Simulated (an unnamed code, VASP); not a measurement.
# MoRu5 (Ru0.84Mo0.16, hexagonal close-packed): VASP beside the unnamed code

One calculation is typed for both programs; each brings its own data sets. How far apart do they land? The cell is invented: As first built, before any earlier steps moved the atoms or strained the cell (in the runner's words): 3x3x2 conventional cells of the Ru type (36 atoms: 6 Mo, 30 Ru); Ru/Mo share their sites, one random draw; start lattice of Ru; atoms moved at random by 0.02 A. It may not be a known or stable phase. Of the first pair: The structure shown is the start of the unnamed-code relaxation below; VASP solves that cell, so the two are compared at the walk's first step.

Calculated with the unnamed code; plane waves, with VASP 6.6.1 beside it; PBE.

## (1) The starting structure

The cell holds 36 atoms: 6 Mo and 30 Ru. Its edges and angles: a = 8.117 Å, b = 8.117 Å, c = 8.564 Å, α = 90.0°, β = 90.0°, γ = 120.0°. It derives from Ru (Ru type, space group 194), repeated 3×3×2. As first built, before any earlier steps moved the atoms or strained the cell (in the runner's words): 3x3x2 conventional cells of the Ru type (36 atoms: 6 Mo, 30 Ru); Ru/Mo share their sites, one random draw; start lattice of Ru; atoms moved at random by 0.02 A.

## (2) the unnamed code: relaxation, PBE

The unnamed code runs on its default PAW (the set named soft_2) files.

The two programs are compared at the cell with which this relaxation starts, whose forces are those of its first step.

input.yaml

```yaml
crystal:
  lattice:
    - [8.1174, 0.0, 0.0]
    - [-4.0587, 7.02987, 0.0]
    - [0.0, 0.0, 8.5638]
  atoms:
    - { symbol: Mo, position: [0.54859, 0.10958, 0.37489] }
    - { symbol: Mo, position: [0.44255, 0.21787, 0.62388] }
    - { symbol: Mo, position: [0.55199, 0.44214, 0.87748] }
    - { symbol: Mo, position: [0.44241, 0.8888, 0.12707] }
    - { symbol: Mo, position: [0.88729, 0.44413, 0.87526] }
    - { symbol: Mo, position: [0.8873, 0.77429, 0.37518] }
    - { symbol: Ru, position: [0.11226, 0.21782, 0.12701] }
    - { symbol: Ru, position: [0.2216, 0.10929, 0.37967] }
    - { symbol: Ru, position: [0.11128, 0.21881, 0.62517] }
    - { symbol: Ru, position: [0.22337, 0.11057, 0.87659] }
    - { symbol: Ru, position: [0.1119, 0.55745, 0.12836] }
    - { symbol: Ru, position: [0.22085, 0.44502, 0.37392] }
    - { symbol: Ru, position: [0.10974, 0.55218, 0.62365] }
    - { symbol: Ru, position: [0.22302, 0.447, 0.87767] }
    - { symbol: Ru, position: [0.10672, 0.88663, 0.12651] }
    - { symbol: Ru, position: [0.21665, 0.77646, 0.37477] }
    - { symbol: Ru, position: [0.11519, 0.89085, 0.62424] }
    - { symbol: Ru, position: [0.22096, 0.77707, 0.87856] }
    - { symbol: Ru, position: [0.44296, 0.22136, 0.12582] }
    - { symbol: Ru, position: [0.55498, 0.11055, 0.8724] }
    - { symbol: Ru, position: [0.44379, 0.55429, 0.12772] }
    - { symbol: Ru, position: [0.55713, 0.44438, 0.37656] }
    - { symbol: Ru, position: [0.4451, 0.55855, 0.62499] }
    - { symbol: Ru, position: [0.55516, 0.77411, 0.37581] }
    - { symbol: Ru, position: [0.43739, 0.8831, 0.62429] }
    - { symbol: Ru, position: [0.55357, 0.77824, 0.88024] }
    - { symbol: Ru, position: [0.77484, 0.22045, 0.12548] }
    - { symbol: Ru, position: [0.88985, 0.11061, 0.37452] }
    - { symbol: Ru, position: [0.78025, 0.2237, 0.62259] }
    - { symbol: Ru, position: [0.88874, 0.11121, 0.87254] }
    - { symbol: Ru, position: [0.7772, 0.55311, 0.12727] }
    - { symbol: Ru, position: [0.88949, 0.4447, 0.37362] }
    - { symbol: Ru, position: [0.77464, 0.54987, 0.62236] }
    - { symbol: Ru, position: [0.77564, 0.88283, 0.12698] }
    - { symbol: Ru, position: [0.77455, 0.89104, 0.62303] }
    - { symbol: Ru, position: [0.89099, 0.77815, 0.87141] }
kpoints:
  mp_grid: { grid: [3, 3, 3] }
hamiltonian:
  xc: pbe
scf:
  occupations: { method: methfessel_paxton, width: 0.15 }
output:
  forces: true
  stress: true
relax:
  f_tol: 0.02
  max_steps: 45
  cell: { stress_tol: 0.1 }
```

The run is started by

```bash
dft run input.yaml --threads 4 --pin off --max-ram 15360MiB --backend cpu --events-out ev --progress --plain --runs-dir out
```

Numbers of over 12 decimals in the logs are rounded to 6 here.

The log of the run:

```text
The last accepted step is kept in <dir> (removed where the run ends without a failure and the disk answers)
Engine: dft, aarch64-unknown-linux-gnu
Pseudopotentials: kind: paw
Pseudopotential: Mo, paw, valence charge 14, recommended cutoff 420 eV (normal), Mo.paw
Pseudopotential: Ru, paw, valence charge 16, recommended cutoff 420 eV (normal), Ru.paw
Functional definition: PBE
  parameter kappa = 0.804
  parameter beta = 0.066725
  exchange = pbe_x(kappa = kappa, mu = beta*pi^2/3)
  correlation = pbe_c(beta = beta)
Crystal: 36 atoms, lattice volume = 488.687 Å³
Basis set: ecut = 420 eV, 9563 PW (Γ), exchange–correlation on 120×120×120 points (8 copies of the dense FFT grid, shifted against one another)
Bands: 339, of which v1, the nominal top of the filled ones, is band 282 counted from 1 (281 counted from 0)
Symmetry: 1 space group operations
Space group: P1 (ITA 1), of the structure as read, at distance tolerance 7.9e-5 Å
k-points: 14 of 27 (time reversal used)
Non-local potential: Mo, projectors of the file, l = 0: 3, l = 1: 2, l = 2: 2, l = 3: 1
Non-local potential: Ru, projectors of the file, l = 0: 3, l = 1: 2, l = 2: 2, l = 3: 1
PAW form: soft (Blöchl's): semilocal exchange-correlation on the pseudo side does not see the compensation charge
PAW one-centre angular grid: Mo, 590 points (default); XC on 64 Gauss nodes
PAW one-centre angular grid: Ru, 590 points (default); XC on 64 Gauss nodes
Initial density: superposition of atomic densities (neutral atoms: chi_scale 0, normalization atom), corrected by the library's trained network
Initial wavefunctions: pseudopotential atomic-orbital guess
Functional: x = pbe(κ = 0.804, μ = 0.219515), c = pbe(β = 0.066725)
SCF iter   1: F=—  HF=-206096.393639 eV  |F-HF|=—  |Δ(HF+E_count)|=         —  Δρ=1.17e-2  dr2=1.03e0  ethr=1.77e-3  ⟨swp⟩=5.0  Hψ=14300  notcnv=0
preconditioner: auto → Kerker (q_TF=auto, 2.794 Å⁻¹)  [metal: Δε(μ)=0.005 eV  Ē_g=4.819 eV  σ=0.150 eV  W_gap=0.03  n_scr=198 (ndim 8)  ℏωp=27.9 eV  f_vac=0.000  D(μ)=25.76/eV (n_scr^D=236)]
SCF iter   2: F=—  HF=-206096.368339 eV  |F-HF|=—  |Δ(HF+E_count)|=   2.53e-2  S|Δr|=    0.00e0  Δρ=6.17e-3  dr2=3.02e-1  ethr=1.82e-4  ⟨swp⟩=1.0  Hψ=5460  notcnv=0
SCF iter   3: F=—  HF=-206096.357574 eV  |F-HF|=—  |Δ(HF+E_count)|=   1.08e-2  S|Δr|=    0.00e0  Δρ=7.24e-4  dr2=3.45e-3  ethr=5.35e-5  ⟨swp⟩=2.0  Hψ=5240  notcnv=0
SCF iter   4: F=—  HF=-206096.357139 eV  |F-HF|=—  |Δ(HF+E_count)|=   4.35e-4  S|Δr|=    0.00e0  Δρ=1.40e-4  dr2=1.37e-4  ethr=6.11e-7  ⟨swp⟩=2.1  Hψ=8182  notcnv=0
SCF iter   5: F=—  HF=-206096.357130 eV  |F-HF|=—  |Δ(HF+E_count)|=   8.84e-6  S|Δr|=    0.00e0  Δρ=4.93e-5  dr2=2.66e-5  ethr=2.42e-8  ⟨swp⟩=2.0  Hψ=6011  notcnv=0
SCF iter   6: F=—  HF=-206096.357611 eV  |F-HF|=—  |Δ(HF+E_count)|=   4.81e-4  S|Δr|=    0.00e0  Δρ=1.19e-5  dr2=1.20e-6  ethr=4.72e-9  ⟨swp⟩=2.1  Hψ=6920  notcnv=0
SCF iter   7: F=—  HF=-206096.357611 eV  |F-HF|=—  |Δ(HF+E_count)|=   4.31e-8  S|Δr|=    0.00e0  Δρ=4.07e-6  dr2=1.37e-7  ethr=1.77e-11  ⟨swp⟩=3.7  Hψ=13042  notcnv=0
SCF iter   8: F=-206096.357611 eV  HF=-206096.357611 eV  |F-HF|=3.58e-9  |Δ(HF+E_count)|=   8.53e-9  S|Δr|=    0.00e0  Δρ=6.66e-7  dr2=4.83e-9  ethr=1.77e-11  ⟨swp⟩=3.0  Hψ=12721  notcnv=0
SCF 1 converged in 8 iterations: F = -206096.357611 eV  dr2 = 4.83e-9
  greatest PAW one-centre occupation: 0.998 electrons in one spin orbital (limit 2), on the Mo atom at site 1 (counted from 0), in its partial waves of l = 0
relax step   1: F+E_penalty+E_count = -206096.35761144 eV  Δ(F+E_penalty+E_count) = +0.000e0 eV  max|allowed force component| = 8.250e-1 eV/Å  Δτ_max = 0.0000 Å  P = +12.558 GPa  Ω = 488.687 Å³  (8 SCF iters, dr2 threshold 1.00e-7 eV, accepted)
[...]
relax step   6: F+E_penalty+E_count = -206097.39164188 eV  Δ(F+E_penalty+E_count) = -3.095e-4 eV  max|allowed force component| = 7.486e-3 eV/Å  Δτ_max = 0.0021 Å  P = -0.011 GPa  Ω = 507.259 Å³  energy of the carried Pulay correction = -8.403e-3 eV  (5 SCF iters, dr2 threshold 4.06e-8 eV, accepted)
[...]
relax step   7: F+E_penalty+E_count = -206097.39876518 eV  Δ(F+E_penalty+E_count) = -7.123e-3 eV  max|allowed force component| = 7.434e-3 eV/Å  Δτ_max = 0.0000 Å  P = -0.031 GPa  Ω = 507.259 Å³  stress off target by 3.93e-2 GPa  SCF on the basis re-selected at this cell (its energy is not comparable with the rows above)  (4 SCF iters)
basis re-selected at this cell: Δ(F+E_penalty+E_count) = -7.123e-3 eV, ΔP = -0.020 GPa vs the last step (what re-selecting the basis moved, of the pressure what is left beyond the Pulay correction that the steps carried, after the strain that the cell walked since its last selection, with what the two solves' SCF thresholds leave and, on support functions, any second-order correction that the steps lacked; it is no m [...]
SCF converged after 4 iterations
Stability not checked: this state was not tested for a lower state beside it, because cold or Methfessel-Paxton smearing, or corrected tetrahedra, fill the levels in a way that the test cannot read (fill_not_monotonic; see scf.lower_state_search)
Free energy (F): -206097.398765 eV
Harris-Foulkes:  -206097.398765 eV  (|F-HF|=2.91e-10)
Internal energy: -206097.403092 eV  (E = F + TS)
E sigma→0 (E₀):  -206097.399847 eV
Entropy (-TS):   0.004327 eV (0.120 meV/atom)
Fermi energy:    22.551082 eV
--- Per-component energies (eV) ---
  E_band       = -2144.845812
  E_kinetic    = 18064.802442
  E_local      = -43458.858156  (includes V_loc(G=0)·N_el)
  E_nonlocal   = 11142.835354
  E_hartree    = 14084.117662
  E_xc         = -6817.310542
  E_vxc        = -8550.763348  (∫ρ·V_xc dr)
  E_paw        = -123027.439472  (= ΣΔE_a)
  E_vpaw       = -7511.093920  (= ΣTr[D̂ρ^β])
  E_aug_tail   = -0.005285  (compensation charges beyond the density's cutoff)
  E_ewald      = -76085.545095
  E_smearing   = 0.004327  (= −TS)
  E_closure    = -0.000000  (closes the sum)
  Σ components = -206097.398765   (vs F -206097.398765, Δ=0.00e0)
--- Forces (eV/Å), atoms counted from 1 ---
  atom   1  Mo     0.00232372     0.00202534    -0.00437355
  atom   2  Mo    -0.00070923    -0.00056807     0.00297491
  atom   3  Mo    -0.00367766     0.00160384    -0.00406290
  atom   4  Mo     0.00033947    -0.00144408     0.00343467
  atom   5  Mo    -0.00054791    -0.00134038     0.00112991
  atom   6  Mo    -0.00191829    -0.00095557    -0.00096259
  atom   7  Ru     0.00186649     0.00149761     0.00183479
  atom   8  Ru     0.00067841    -0.00028717     0.00142712
  atom   9  Ru    -0.00028229     0.00192782     0.00191382
  atom  10  Ru    -0.00062766    -0.00124310    -0.00181025
  atom  11  Ru    -0.00154173     0.00137132    -0.00256024
  atom  12  Ru     0.00087899    -0.00345094     0.00013958
  atom  13  Ru     0.00094181     0.00239177    -0.00014912
  atom  14  Ru     0.00233816    -0.00090954    -0.00041280
  atom  15  Ru     0.00140812     0.00217752    -0.00308170
  atom  16  Ru     0.00017142     0.00114278     0.00244453
  atom  17  Ru     0.00067702    -0.00133440    -0.00260945
  atom  18  Ru    -0.00168800    -0.00049572     0.00321774
  atom  19  Ru    -0.00281054    -0.00216619     0.00249595
  atom  20  Ru     0.00071740     0.00553503    -0.00427352
  atom  21  Ru     0.00074179     0.00117484    -0.00743355
  atom  22  Ru     0.00089528     0.00175185     0.00567258
  atom  23  Ru     0.00103699    -0.00051139     0.00057470
  atom  24  Ru    -0.00015423     0.00178677    -0.00147148
[...]
atom  29  Ru     0.00120680    -0.00062829     0.00352281
  atom  30  Ru    -0.00219091    -0.00131290    -0.00302071
  atom  31  Ru     0.00278580    -0.00144367     0.00071011
  atom  32  Ru    -0.00165169     0.00043955    -0.00329756
  atom  33  Ru    -0.00132528    -0.00217961     0.00379543
  atom  34  Ru    -0.00091578     0.00026957     0.00099514
  atom  35  Ru     0.00166396    -0.00078161     0.00283200
  atom  36  Ru     0.00068367    -0.00010474    -0.00223451
  max |Σ_I F_I| component: 1.36e-6 eV/Å
--- Stress (GPa, compression-positive) ---
       -0.027604      -0.002592      -0.000473
       -0.002592      -0.036853      -0.004123
       -0.000473      -0.004123      -0.029442
  P = ⅓ Tr σ = -0.0313 GPa (-0.313 kbar)
--- Relaxed structure (6 steps of the walk, 6 accepted, 1 SCFs on fresh bases) ---
  F+E_penalty+E_count = -206097.39876518 eV   max|allowed force component| = 7.434e-3 eV/Å   (the final SCF, on the basis selected at the relaxed cell)
  cell:  # Å, volume = 507.2590 Å³
    - [8.208837, -0.00188813, 0.000537761]
    - [-4.106054, 7.118156, -0.00449442]
    - [0.000567334, -0.00514756, 8.682373]
  atoms:
    - { symbol: Mo, position: [0.554079, 0.108346, 0.375918] }
    - { symbol: Mo, position: [0.443037, 0.221769, 0.625028] }
    - { symbol: Mo, position: [0.549575, 0.445133, 0.879737] }
    - { symbol: Mo, position: [0.442667, 0.885593, 0.121480] }
    - { symbol: Mo, position: [0.890914, 0.442415, 0.874876] }
    - { symbol: Mo, position: [0.888547, 0.778170, 0.374977] }
    - { symbol: Ru, position: [0.109649, 0.221773, 0.125689] }
    - { symbol: Ru, position: [0.219655, 0.109847, 0.374638] }
    - { symbol: Ru, position: [0.109720, 0.221670, 0.624989] }
    - { symbol: Ru, position: [0.219003, 0.109948, 0.876714] }
    - { symbol: Ru, position: [0.109665, 0.553882, 0.128110] }
    - { symbol: Ru, position: [0.220619, 0.440734, 0.375463] }
    - { symbol: Ru, position: [0.109966, 0.553581, 0.624008] }
    - { symbol: Ru, position: [0.220761, 0.441930, 0.875576] }
    - { symbol: Ru, position: [0.111029, 0.887808, 0.124041] }
    - { symbol: Ru, position: [0.219975, 0.776365, 0.377271] }
    - { symbol: Ru, position: [0.110769, 0.887667, 0.627112] }
    - { symbol: Ru, position: [0.220308, 0.777404, 0.874116] }
    - { symbol: Ru, position: [0.442720, 0.221468, 0.125576] }
    - { symbol: Ru, position: [0.554313, 0.110189, 0.874155] }
    - { symbol: Ru, position: [0.441619, 0.553857, 0.127641] }
    - { symbol: Ru, position: [0.553408, 0.443438, 0.374035] }
    - { symbol: Ru, position: [0.442005, 0.553853, 0.623747] }
    - { symbol: Ru, position: [0.555488, 0.775434, 0.377084] }
    - { symbol: Ru, position: [0.442110, 0.885441, 0.626608] }
    - { symbol: Ru, position: [0.556073, 0.777505, 0.874125] }
    - { symbol: Ru, position: [0.778440, 0.222206, 0.125897] }
    - { symbol: Ru, position: [0.889677, 0.109580, 0.375378] }
    - { symbol: Ru, position: [0.778267, 0.221662, 0.624777] }
    - { symbol: Ru, position: [0.888995, 0.108689, 0.875746] }
    - { symbol: Ru, position: [0.778274, 0.555379, 0.125550] }
    - { symbol: Ru, position: [0.888317, 0.442705, 0.375877] }
    - { symbol: Ru, position: [0.777676, 0.554804, 0.625505] }
    - { symbol: Ru, position: [0.776691, 0.888872, 0.124316] }
    - { symbol: Ru, position: [0.776931, 0.888459, 0.626712] }
    - { symbol: Ru, position: [0.889000, 0.778633, 0.875038] }
```

Wall time 11 min (4 threads of Arm Neoverse V2, shared host); peak memory 4.2 GiB.

The column dr2 measures how far the density is from self-consistency, as an energy; F and HF (Harris–Foulkes) agree once it is small.

## (3) VASP: single point, PBE, start cell, pair 1

The same cell, functional, mesh and smearing now go to VASP, with its own data sets.

Lines of VASP's logs that name or quote its potential files are left out.

INCAR

```
SYSTEM = MoRu5
PREC = Accurate
ENCUT = 400
EDIFF = 1E-06
NELM = 120
ISMEAR = 1
SIGMA = 0.15
LREAL = Auto
ALGO = Normal
GGA = PE
NBANDS = 292
LASPH = .TRUE.
LORBIT = 11
LWAVE = .FALSE.
LCHARG = .FALSE.
ISIF = 2
GGA_COMPAT = .FALSE.
KPAR = 4
```

POSCAR

```
MoRu5
1.0
    8.1174000000      0.0000000000      0.0000000000
   -4.0587000000      7.0298700000      0.0000000000
    0.0000000000      0.0000000000      8.5638000000
Mo Ru
6 30
Direct
    0.5485910765      0.1095752838      0.3748919872
    0.4425518334      0.2178703162      0.6238819216
    0.5519897115      0.4421418888      0.8774842944
    0.4424008407      0.8887931071      0.1270697588
    0.8872920139      0.4441333908      0.8752656531
    0.8873081340      0.7742959685      0.3751839137
    0.1122575347      0.2178134162      0.1270113735
    0.2215954004      0.1092907835      0.3796679044
    0.1112771043      0.2188091672      0.6251663981
    0.2233688938      0.1105710347      0.8765851608
    0.1118981102      0.5574498533      0.1283542353
    0.2208445767      0.4450153417      0.3739227913
    0.1097469320      0.5521865980      0.6236483804
    0.2230229724      0.4470068437      0.8776711273
    0.1067175270      0.8866309050      0.1265092599
    0.2166470517      0.7764581706      0.3747752166
    0.1151989761      0.8908557342      0.6242439104
    0.2209566345      0.7770698462      0.8785585838
    0.4429516031      0.2213554447      0.1258203134
    0.5549827437      0.1105568097      0.8724047736
    0.4437879783      0.5542919001      0.1277236741
    0.5571224394      0.4443752160      0.3765618067
    0.4451015497      0.5585451794      0.6249912422
    0.5551635365      0.7741110433      0.3758144749
    0.4373876559      0.8831031015      0.6242906187
    0.5535673566      0.7782362974      0.8802400803
    0.7748318796      0.2204450438      0.1254816787
    0.8898474713      0.1106137098      0.3745183213
    0.7802549621      0.2237025720      0.6225857680
    0.8887418061      0.1112111604      0.8725448983
    0.7771962112      0.5531112240      0.1272682688
    0.8894859925      0.4447023914      0.3736191877
    0.7746382992      0.5498679207      0.6223639039
    0.7756367300      0.8828328262      0.1269763423
    0.7745542568      0.8910406594      0.6230294963
    0.8909849521      0.7781509473      0.8714122235
```

KPOINTS

```
Automatic mesh
0
Gamma
3 3 3
0 0 0
```

Potentials, in the order of the species: Mo_sv and Ru_pv (PBE family, release 64).

The run is started by

```bash
mpirun -np 4 vasp_std
```

The log of the run:

```text
[banner, memory and clock lines left out]
running    4 mpi-ranks, on    1 nodes
[...]
LDA part: xc-table for (Slater+PW92), standard interpolation
 POSCAR, INCAR and KPOINTS ok, starting setup
[...]
entering main loop
       N       E                     dE             d eps       ncg     rms          rms(c)
DAV:   1     0.620287752195E+04    0.62029E+04   -0.26195E+05  8424   0.159E+03
DAV:   2    -0.263118857288E+02   -0.62292E+04   -0.60673E+04  8408   0.559E+02
DAV:   3    -0.348869297707E+03   -0.32256E+03   -0.30360E+03 10960   0.118E+02
DAV:   4    -0.365488598779E+03   -0.16619E+02   -0.16215E+02  9888   0.198E+01
[...]
DAV:  21    -0.342149931626E+03    0.22108E-05   -0.10107E-05  8856   0.131E-02    0.119E-02
DAV:  22    -0.342149927155E+03    0.44713E-05   -0.34804E-06  6936   0.717E-03    0.460E-03
DAV:  23    -0.342149926280E+03    0.87508E-06   -0.96241E-07  4744   0.469E-03
   1 F= -.34214993E+03 E0= -.34215151E+03  d E =0.475431E-02
```

OUTCAR, selected parts (step 3):

```text
  Total       33.7668777     34.1599129     38.7493792     -0.5120155     -0.7012612      0.3906892
  in kB      110.7058905    111.9944704    127.0411961     -1.6786608     -2.2991093      1.2808883
  external PRESSURE =     116.5805190 kB  Pullay stress =       0.0000000 kB

 POSITION                                       TOTAL-FORCE (eV/Angst)
 -----------------------------------------------------------------------------------
      4.00840      0.77030      3.21050         0.835084     -0.172959      0.233878
      2.70810      1.53160      5.34280        -0.010345      0.520388      0.234742
      2.68620      3.10820      7.51460        -0.434407      0.456786      0.068214
     -0.01620      6.24810      1.08820         0.190659     -0.198425     -0.553594
      5.39990      3.12220      7.49560         0.635290     -0.144281     -0.012674
      4.06000      5.44320      3.21300        -0.227266      0.517038      0.202246
      0.02720      1.53120      1.08770        -0.584550      0.389317     -0.201458
      1.35520      0.76830      3.25140        -0.504787      0.269378     -0.738445
      0.01520      1.53820      5.35380        -0.378007      0.555494      0.080778
      1.36440      0.77730      7.50690        -0.500851     -0.187351      0.078340
     -1.35420      3.91880      1.09920        -0.042249     -0.567498     -0.153921
     -0.01350      3.12840      3.20220         0.386628     -0.484995      0.178042
     -1.35030      3.88180      5.34080        -0.030922      0.211854      0.098637
     -0.00390      3.14240      7.51620         0.040117     -0.549441     -0.188184
[...]
-----------------------------------------------------------------------------------
    total drift:                                0.000847      0.004962      0.000759

  FREE ENERGIE OF THE ION-ELECTRON SYSTEM (eV)
  ---------------------------------------------------
  free  energy   TOTEN  =      -342.1499262799 eV

  energy  without entropy=     -342.1546805930  energy(sigma->0) =     -342.15151105

[... 2 further parts left out ...]
[key lines of the parts left out:]
E-fermi :  13.0574
```

The run ends at a pressure of 11.66 GPa, with forces up to 1.0 eV/Å.

[end of part 1 of 2]

[Lines on the potential files, build, host, timing and source positions are cut from VASP's logs without a mark.]

[Logs are printed without paths, hosts, clocks, repeated set-up lines and the standing remarks that a program may print on its own settings, such as how far it seeks lower states.]

[Hosts, paths, dates, database ids (printed as entryN), source tags and the programs' standing remarks are cut or masked in the printed files.]

[VASP runs that did not converge can be left out without a line of their own.]
